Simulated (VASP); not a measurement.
# ZrSiRu (P-62m) in VASP: a series of runs

The runs below take ZrSiRu through single point, with PBEsol.

Everything below comes from runs of VASP 6.6.1. Logs are shortened: lines on timing, memory, paths and dates and some standing lists are left out, and cuts for length are marked.

## Step 1: The cell of the first run

Symmetry: P-62m, No. 189, hexagonal system. Conventional cell: a = 6.757 Å, b = 6.757 Å, c = 3.761 Å, α = 90.00°, β = 90.00°, γ = 120.00°. Within 3.8 Å of Zr (site symmetry m2m) lie 5 Si at 2.77 to 2.80 Å and 6 Ru at 2.98 to 3.08 Å and 6 Zr at 3.52 to 3.76 Å. Within 3.3 Å of Si (site symmetry -62m) lie 6 Ru at 2.50 Å and 3 Zr at 2.80 Å. Si (site symmetry -6) has 3 Ru at 2.61 Å and 6 Zr at 2.77 Å within 3.4 Å. Ru (site symmetry m2m) has 4 Si at 2.50 to 2.61 Å and 2 Ru at 2.85 Å and 6 Zr at 2.98 to 3.08 Å within 3.3 Å.

## Step 2: Single point, PBEsol (16.52 Å³/atom)

INCAR reads:

```
SYSTEM = ZrSiRu
PREC     = Accurate       ! precision mode
ENCUT    = 520            ! plane-wave cutoff, eV
EDIFF    = 1E-6           ! SCF threshold, eV
ISMEAR   = 0              ! smearing method
SIGMA    = 0.1            ! smearing width, eV
LREAL    = .FALSE.        ! projectors in reciprocal space
LASPH    = .TRUE.         ! aspherical terms in the spheres
NELM     = 80             ! most SCF steps
ALGO     = Fast           ! electronic algorithm
ISIF     = 2              ! what is computed and relaxed
LWAVE    = .FALSE.        ! write WAVECAR
LCHARG   = .TRUE.         ! write CHGCAR
GGA      = PS             ! functional
LELF     = .TRUE.         ! ELF
LVHAR    = .TRUE.       
NBANDS   = 55             ! bands
```

KPOINTS reads:

```
Automatic mesh
0
G
  6 6 10
  0 0 0
```

POSCAR reads:

```
ZrSiRu
1.0
    6.7567576256      0.0000000000      0.0000000000
   -3.3783788128      5.8515237510      0.0000000000
    0.0000000000      0.0000000000      3.7606733488
Zr Si Ru
3 3 3
Direct
    0.5856075486      0.0000000000      0.5000000000
    0.4143924514      0.4143924514      0.5000000000
    0.0000000000      0.5856075486      0.5000000000
    0.0000000000      0.0000000000      0.5000000000
    0.3333333333      0.6666666667      0.0000000000
    0.6666666667      0.3333333333      0.0000000000
    0.2431665135      0.0000000000      0.0000000000
    0.7568334865      0.7568334865      0.0000000000
    0.0000000000      0.2431665135      0.0000000000
```

Potentials or basis: VASP PAW PBE potentials, release 64 (Zr_sv, Si, Ru_pv).

Started as:

```sh
> cat potpaw_PBE.64/Zr_sv/POTCAR potpaw_PBE.64/Si/POTCAR potpaw_PBE.64/Ru_pv/POTCAR > POTCAR
> mpirun -np 1 vasp_std > vasp.out
```

OUTCAR:

```text
SYSTEM = ZrSiRu
   PREC = Accurate
   ENCUT = 520
   EDIFF = 1E-6
   ISMEAR = 0
   LREAL = .FALSE.
   LASPH = .TRUE.
   NELM = 80
   ISIF = 2
   GGA = PS

 ion  position               nearest neighbor table
   1  0.586  0.000  0.500-   6 2.77   6 2.77   5 2.77   5 2.77   4 2.80   7 2.98   7 2.98   9 3.08
                             8 3.08   8 3.08   9 3.08   2 3.52   3 3.52   2 3.52   3 3.52
   2  0.414  0.414  0.500-   6 2.77   6 2.77   5 2.77   5 2.77   4 2.80   8 2.98   8 2.98   9 3.08
                             9 3.08   7 3.08   7 3.08   3 3.52   3 3.52   1 3.52   1 3.52
   3  0.000  0.586  0.500-   5 2.77   5 2.77   6 2.77   6 2.77   4 2.80   9 2.98   9 2.98   8 3.08
                             8 3.08   7 3.08   7 3.08   2 3.52   2 3.52   1 3.52   1 3.52
   4  0.000  0.000  0.500-   7 2.50   7 2.50   9 2.50   8 2.50   8 2.50   9 2.50   1 2.80   2 2.80
                             3 2.80
   5  0.333  0.667  0.000-   7 2.61   9 2.61   8 2.61   3 2.77   3 2.77   1 2.77   1 2.77   2 2.77
                             2 2.77
   6  0.667  0.333  0.000-   9 2.61   7 2.61   8 2.61   1 2.77   1 2.77   3 2.77   3 2.77   2 2.77
                             2 2.77
   7  0.243  0.000  0.000-   4 2.50   4 2.50   5 2.61   6 2.61   9 2.85   8 2.85   1 2.98   1 2.98
                             3 3.08   2 3.08   3 3.08   2 3.08
   8  0.757  0.757  0.000-   4 2.50   4 2.50   5 2.61   6 2.61   7 2.85   9 2.85   2 2.98   2 2.98
                             3 3.08   3 3.08   1 3.08   1 3.08
   9  0.000  0.243  0.000-   4 2.50   4 2.50   6 2.61   5 2.61   7 2.85   8 2.85   3 2.98   3 2.98
                             2 3.08   2 3.08   1 3.08   1 3.08

  LATTYP: Found a hexagonal cell.
 ALAT       =     6.7567576256
 C/A-ratio  =     0.5565795841

  Lattice vectors:

 A1 = (   6.7567576256,   0.0000000000,   0.0000000000)
 A2 = (  -3.3783788128,   5.8515237510,   0.0000000000)
 A3 = (   0.0000000000,   0.0000000000,   3.7606733488)

Analysis of symmetry for initial positions (statically):
=====================================================================
 Subroutine PRICEL returns:
 Original cell was already a primitive cell.

 Routine SETGRP: Setting up the symmetry group for a
 hexagonal supercell.

 Subroutine GETGRP returns: Found 12 space group operations
 (whereof 12 operations were pure point group operations)
 out of a pool of 24 trial point group operations.

The static configuration has the point symmetry D_3h.

Analysis of symmetry for dynamics (positions and initial velocities):
=====================================================================
 Subroutine PRICEL returns:
 Original cell was already a primitive cell.

 Routine SETGRP: Setting up the symmetry group for a
 hexagonal supercell.

 Subroutine GETGRP returns: Found 12 space group operations
 (whereof 12 operations were pure point group operations)
 out of a pool of 24 trial point group operations.

The dynamic configuration has the point symmetry D_3h.

 Subroutine INISYM returns: Found 12 space group operations
 (whereof 12 operations are pure point group operations),
 and found     1 'primitive' translations

----------------------------------------------------------------------------------------

                                     Primitive cell

  volume of cell :     148.6870

  direct lattice vectors                    reciprocal lattice vectors
     6.756757626  0.000000000  0.000000000     0.147999981  0.085447829  0.000000000
    -3.378378813  5.851523751  0.000000000     0.000000000  0.170895658  0.000000000
     0.000000000  0.000000000  3.760673349     0.000000000  0.000000000  0.265909827

  length of vectors
     6.756757626  6.756757626  3.760673349     0.170895658  0.170895658  0.265909827

  position of ions in fractional coordinates (direct lattice)
     0.585607549  0.000000000  0.500000000
     0.414392451  0.414392451  0.500000000
     0.000000000  0.585607549  0.500000000
     0.000000000  0.000000000  0.500000000
     0.333333333  0.666666667  0.000000000
     0.666666667  0.333333333  0.000000000
     0.243166514  0.000000000  0.000000000
     0.756833486  0.756833486  0.000000000
     0.000000000  0.243166514  0.000000000

  ion indices of the primitive-cell ions
   primitive index   ion index
                 1           1
                 2           2
                 3           3
                 4           4
                 5           5
                 6           6
                 7           7
                 8           8
                 9           9

----------------------------------------------------------------------------------------

 KPOINTS: Automatic mesh

Automatic generation of k-mesh.
 Grid dimensions read from file:
 generate k-points for:    6    6   10

 Generating k-lattice:

  Cartesian coordinates                     Fractional coordinates (reciprocal lattice)
     0.024666663  0.014241305  0.000000000     0.166666667  0.000000000  0.000000000
     0.000000000  0.028482610  0.000000000     0.000000000  0.166666667  0.000000000
     0.000000000  0.000000000  0.026590983     0.000000000  0.000000000  0.100000000

  Length of vectors
     0.028482610  0.028482610  0.026590983

  Shift w.r.t. Gamma in fractional coordinates (k-lattice)
     0.000000000  0.000000000  0.000000000

 Subroutine IBZKPT returns following result:
 ===========================================

 Found     42 irreducible k-points:

 Following reciprocal coordinates:
            Coordinates               Weight
  0.000000  0.000000  0.000000      1.000000
  0.166667  0.000000  0.000000      6.000000
  0.333333  0.000000  0.000000      6.000000
  0.500000  0.000000  0.000000      3.000000
  0.166667  0.166667  0.000000      6.000000
  0.333333  0.166667  0.000000     12.000000
[... 16 lines left out ...]
  0.166667  0.000000  0.300000     12.000000
  0.333333  0.000000  0.300000     12.000000
 [... further k-points ...]
   k-points           NKPTS =     42   k-points in BZ     NKDIM =     42   number of bands    NBANDS=     55
   number of dos      NEDOS =    301   number of ions     NIONS =      9
   total plane-waves  NPLWV =  70000
   dimension x,y,z NGX =    50 NGY =   50 NGZ =   28
   dimension x,y,z NGXF=   100 NGYF=  100 NGZF=   56
   ions per type =               3   3   3
   NGX,Y,Z   is equivalent  to a cutoff of  12.30, 12.30, 12.38 a.u.
   NGXF,Y,Z  is equivalent  to a cutoff of  24.60, 24.60, 24.76 a.u.
 SYSTEM =  ZrSiRu
   PREC   = accura    normal or accurate (medium, high low for compatibility)
   ISTART =      0    job   : 0-new  1-cont  2-samecut
   ICHARG =      2    charge: 1-file 2-atom 10-const
   ISPIN  =      1    spin polarized calculation?
   LNONCOLLINEAR =      F non collinear calculations
   LSORBIT =      F    spin-orbit coupling
   LASPH  =      T    aspherical Exc in radial PAW
   ENCUT  =  520.0 eV  38.22 Ry    6.18 a.u.  12.56 12.56  6.99*2*pi/ulx,y,z
   NELM   =     80;   NELMIN=  2; NELMDL= -5     # of ELM steps
   EDIFF  = 0.1E-05   stopping-criterion for ELM
   LREAL  =      F    real-space projection
   EDIFFG = 0.1E-04   stopping-criterion for IOM
   NSW    =      0    number of steps for IOM
   IBRION =     -1    ionic relax: 0-MD 1-quasi-New 2-CG
   NFREE  =      0    steps in history (QN), initial steepest desc. (CG)
   ISIF   =      2    stress and relaxation
   ISYM   =      2    0-nonsym 1-usesym 2-fastsym
   POTIM  = 0.5000    time-step for ionic-motion
   TEBEG  =    0.0;   TEEND  =   0.0 temperature during run
   PSTRESS=    0.0 pullay stress
   NELECT =      90.0000    total number of electrons
   NUPDOWN=      -1.0000    fix difference up-down
   EMIN   =  10.00;   EMAX   =-10.00  energy-range for DOS
   EFERMI =   0.00;   METHOD = LEGACY
   ISMEAR =     0;   SIGMA  =   0.10  broadening in eV -4-tet -1-fermi 0-gaus
   EFERMI_NEDOS =   21; number of points for ismear=-14 and -15
   IALGO  =     68    algorithm
   IMIX   =      4    mixing-type and parameters
     AMIX     =   0.40;   BMIX     =  1.00
     AMIX_MAG =   1.60;   BMIX_MAG =  1.00
  volume/ion in A,a.u.               =      16.52       111.49
  Fermi-wavevector in a.u.,A,eV,Ry     =   1.384835  2.616959 26.092817  1.917768
  Thomas-Fermi vector in A             =   2.509302
   LORBIT       =      0    0 simple, 1 ext, 2 COOP (PROOUT), +10 PAW based schemes
   GGA     = PS    functional components
   LHFCALC =     F    Hartree Fock is set to
   AEXX    =    0.0000 exact exchange contribution
   IVDW    =     0    specifies the selected vdW correction
   LEPSILON=     F    determine dielectric tensor
   LRPA    =     F    only Hartree local field effects (RPA)
 non-spin polarized calculation
 RMM-DIIS sequential band-by-band and
 Gauss-broadening in eV      SIGMA  =   0.10
  energy-cutoff  :      520.00
  volume of cell :      148.69
 maximum number of plane-waves:      4058
   NGX = 25   NGY = 25   NGZ = 13

 number of electron      90.0000005 magnetization

 Free energy of the ion-electron system (eV)
  ---------------------------------------------------
  ext. energy  EPLUGINS =         0.00000000
  ---------------------------------------------------
  free energy    TOTEN  =       -83.54322717 eV

  energy without entropy =      -83.51446848  energy(sigma->0) =      -83.52884783

 E-fermi :  10.3108     XC(G=0): -12.2110

 val. band max:       10.3099283275   @ k =   0.1667   0.0000   0.1000
 cond. band min:      10.3175168842   @ k =   0.0000   0.0000   0.4000
 fundamental gap:      0.0075885567
 Fermi energy:        10.3108089519

 k-point     1 :       0.0000    0.0000    0.0000
  band No.  band energies     occupation
      1     -38.4996      2.00000
      2     -38.4772      2.00000
      3     -38.4772      2.00000
      4     -32.3002      2.00000
      5     -32.1483      2.00000
      6     -32.1483      2.00000
[... 47 lines left out ...]
     54      12.7636      0.00000
     55      13.1270      0.00000

 k-point     2 :       0.1667    0.0000    0.0000
  band No.  band energies     occupation
      1     -38.4984      2.00000
      2     -38.4785      2.00000
      3     -38.4771      2.00000
      4     -32.2999      2.00000
      5     -32.1488      2.00000
      6     -32.1486      2.00000
[... 47 lines left out ...]
     54      12.9723      0.00000
     55      13.0163      0.00000

 k-point     3 :       0.3333    0.0000    0.0000
  band No.  band energies     occupation
      1     -38.4951      2.00000
      2     -38.4820      2.00000
      3     -38.4770      2.00000
      4     -32.2994      2.00000
      5     -32.1497      2.00000
      6     -32.1491      2.00000
[... 1152 lines left out ...]
 k-point    23 :       0.1667    0.0000    0.3000
  band No.  band energies     occupation
      1     -38.4943      2.00000
      2     -38.4737      2.00000
      3     -38.4723      2.00000
      4     -32.2986      2.00000
      5     -32.1493      2.00000
      6     -32.1492      2.00000
[... 47 lines left out ...]
     54      12.4485      0.00000
     55      12.7692      0.00000

 k-point    24 :       0.3333    0.0000    0.3000
  band No.  band energies     occupation
      1     -38.4907      2.00000
      2     -38.4773      2.00000
      3     -38.4724      2.00000
      4     -32.2983      2.00000
      5     -32.1495      2.00000
      6     -32.1490      2.00000
[... 47 lines left out ...]
     54      12.7639      0.00000
     55      13.3929      0.00000

 [... further k-points ...]

------------------------ aborting loop because EDIFF is reached ----------------------------------------

  FORCE on cell =-STRESS in cart. coord.  units (eV):
  Direction    XX          YY          ZZ          XY          YZ          ZX
  --------------------------------------------------------------------------------------
  -------------------------------------------------------------------------------------
  Total       -9.7420091     -9.7420091     -9.7086044      0.0000000      0.0000000      0.0000000
  in kB     -104.9750738   -104.9750738   -104.6151217      0.0000000      0.0000000      0.0000000
  external PRESSURE =    -104.8550897 kB  Pullay stress =       0.0000000 kB

 VOLUME and BASIS-vectors are now :
 -----------------------------------------------------------------------------
  energy-cutoff  :      520.00
  volume of cell :      148.69
      direct lattice vectors                 reciprocal lattice vectors
     6.756757626  0.000000000  0.000000000     0.147999981  0.085447829  0.000000000
    -3.378378813  5.851523751  0.000000000     0.000000000  0.170895658  0.000000000
     0.000000000  0.000000000  3.760673349     0.000000000  0.000000000  0.265909827

 POSITION                                       TOTAL-FORCE (eV/Angst)
 -----------------------------------------------------------------------------------
      3.95681      0.00000      1.88034         0.001193      0.000000     -0.000000
      1.39997      2.42483      1.88034        -0.000596     -0.001033     -0.000000
     -1.97840      3.42670      1.88034        -0.000596      0.001033      0.000000
      0.00000      0.00000      1.88034         0.000000      0.000000     -0.000000
     -0.00000      3.90102      0.00000         0.000000      0.000000     -0.000000
      3.37838      1.95051      0.00000         0.000000      0.000000     -0.000000
      1.64302      0.00000      0.00000         0.004126      0.000000     -0.000000
      2.55687      4.42863      0.00000        -0.002063     -0.003573      0.000000
     -0.82151      1.42289      0.00000        -0.002063      0.003573      0.000000
 -----------------------------------------------------------------------------------
    total drift:                                0.000001      0.000002     -0.000000

  FREE ENERGIE OF THE ION-ELECTRON SYSTEM (eV)
  ---------------------------------------------------
  free  energy   TOTEN  =       -83.5432271741 eV

  energy  without entropy=      -83.5144684805  energy(sigma->0) =      -83.52884783
```

Run time: 5.7 min. Hardware: 1 thread of Intel Xeon 6975P-C (Granite Rapids), shared host; peak memory 0.44 GiB.

Results:

* Free energy: -83.5432 eV
* Pressure: -10.5 GPa
* Largest force: 0.004 eV/Å
* Band gap on the k mesh: zero (bands 45 and 46 overlap by 1.27 eV)

Forces in eV/Å, atoms in the order of the input:
```
Zr   0.001  0.000  0.000
Zr  -0.001 -0.001  0.000
Zr  -0.001  0.001  0.000
Si   0.000  0.000  0.000
Si   0.000  0.000  0.000
Si   0.000  0.000  0.000
Ru   0.004  0.000  0.000
Ru  -0.002 -0.004  0.000
Ru  -0.002  0.004  0.000
```

Levels at points of the mesh, in eV from the Fermi level:
| k point | band 41 | band 42 | band 43 | band 44 | band 45 | band 46 | band 47 | band 48 | band 49 | band 50 |
| --- | --- | --- | --- | --- | --- | --- | --- | --- | --- | --- |
| (0.00, 0.00, 0.00) | -1.38 | -1.38 | -0.10 | 0.20 | 0.28 | 0.28 | 0.55 | 0.58 | 1.14 | 1.14 |
| (0.50, 0.00, 0.00) | -1.22 | -1.03 | -0.90 | -0.70 | -0.13 | 0.17 | 0.55 | 0.73 | 1.17 | 1.30 |
| (0.00, 0.00, 0.50) | -1.19 | -1.05 | -0.88 | -0.78 | -0.78 | -0.31 | -0.31 | 0.69 | 1.44 | 1.44 |
| (0.50, 0.00, 0.50) | -1.49 | -1.32 | -1.08 | -0.99 | -0.96 | -0.54 | -0.48 | 0.72 | 1.62 | 2.12 |

Caveat: the cell stands under tension; the PAW data sets were made with another functional, which shifts forces and pressure a little.

## Step 3: Single point, PBEsol (17.14 Å³/atom)

This run uses another cell than the first one, of 17.14 Å³/atom.

INCAR reads:

```
SYSTEM = ZrSiRu
PREC     = Accurate       ! precision mode
ENCUT    = 520            ! plane-wave cutoff, eV
EDIFF    = 1E-7           ! SCF threshold, eV
ISMEAR   = 0              ! smearing method
SIGMA    = 0.1            ! smearing width, eV
LREAL    = .False.        ! projectors in reciprocal space
LASPH    = .True.         ! aspherical terms in the spheres
NELM     = 60             ! most SCF steps
ALGO     = Fast           ! electronic algorithm
ISIF     = 2              ! what is computed and relaxed
LWAVE    = .False.        ! write WAVECAR
LCHARG   = .False.        ! write CHGCAR
GGA      = PS             ! functional
NBANDS   = 55             ! bands
```

KPOINTS reads:

```
regular mesh
0
Gamma
  6 6 10
  0 0 0
```

POSCAR reads:

```
ZrSiRu
1.0
    6.8378748753      0.0000000000      0.0000000000
   -3.4189374376      5.9217733499      0.0000000000
    0.0000000000      0.0000000000      3.8105425385
Zr Si Ru
3 3 3
Direct
    0.5859410297      0.0000000000      0.5000000000
    0.4140589703      0.4140589703      0.5000000000
    0.0000000000      0.5859410297      0.5000000000
    0.0000000000      0.0000000000      0.5000000000
    0.3333333333      0.6666666667      0.0000000000
    0.6666666667      0.3333333333      0.0000000000
    0.2422568578      0.0000000000      0.0000000000
    0.7577431422      0.7577431422      0.0000000000
    0.0000000000      0.2422568578      0.0000000000
```

Potentials or basis: VASP PAW PBE potentials, release 64 (Zr_sv, Si, Ru_pv).

Started as:

```sh
> cat potpaw_PBE.64/Zr_sv/POTCAR potpaw_PBE.64/Si/POTCAR potpaw_PBE.64/Ru_pv/POTCAR > POTCAR
> mpirun -np 1 vasp_std > vasp.out
```

Run time: 8.5 min. Hardware: 1 thread of Intel Xeon 6975P-C (Granite Rapids), shared host; peak memory 0.46 GiB.

The run converged. Its results:

| Item | Value |
| --- | --- |
| Free energy | -83.0803 eV |
| Pressure | -15.9 GPa |
| Largest force | 0.006 eV/Å |
| Band gap on the k mesh | zero (bands 45 and 46 overlap by 1.21 eV) |

Forces on the atoms (eV/Å):
```
Zr   0.003  0.000  0.000
Zr  -0.001 -0.002  0.000
Zr  -0.001  0.002  0.000
Si   0.000  0.000  0.000
Si   0.000  0.000  0.000
Si   0.000  0.000  0.000
Ru   0.006  0.000  0.000
Ru  -0.003 -0.005  0.000
Ru  -0.003  0.005  0.000
```

Levels at points of the mesh, in eV from the Fermi level:
| k point | band 43 | band 44 | band 45 | band 46 | band 47 | band 48 |
| --- | --- | --- | --- | --- | --- | --- |
| (0.00, 0.00, 0.00) | -0.07 | 0.15 | 0.28 | 0.28 | 0.51 | 0.55 |
| (0.50, 0.00, 0.00) | -0.85 | -0.69 | -0.09 | 0.16 | 0.54 | 0.70 |
| (0.00, 0.00, 0.50) | -0.84 | -0.74 | -0.74 | -0.29 | -0.29 | 0.66 |
| (0.50, 0.00, 0.50) | -1.01 | -0.92 | -0.92 | -0.52 | -0.47 | 0.71 |

Caveat: the cell stands under tension; the PAW data sets were made with another functional, which shifts forces and pressure a little.
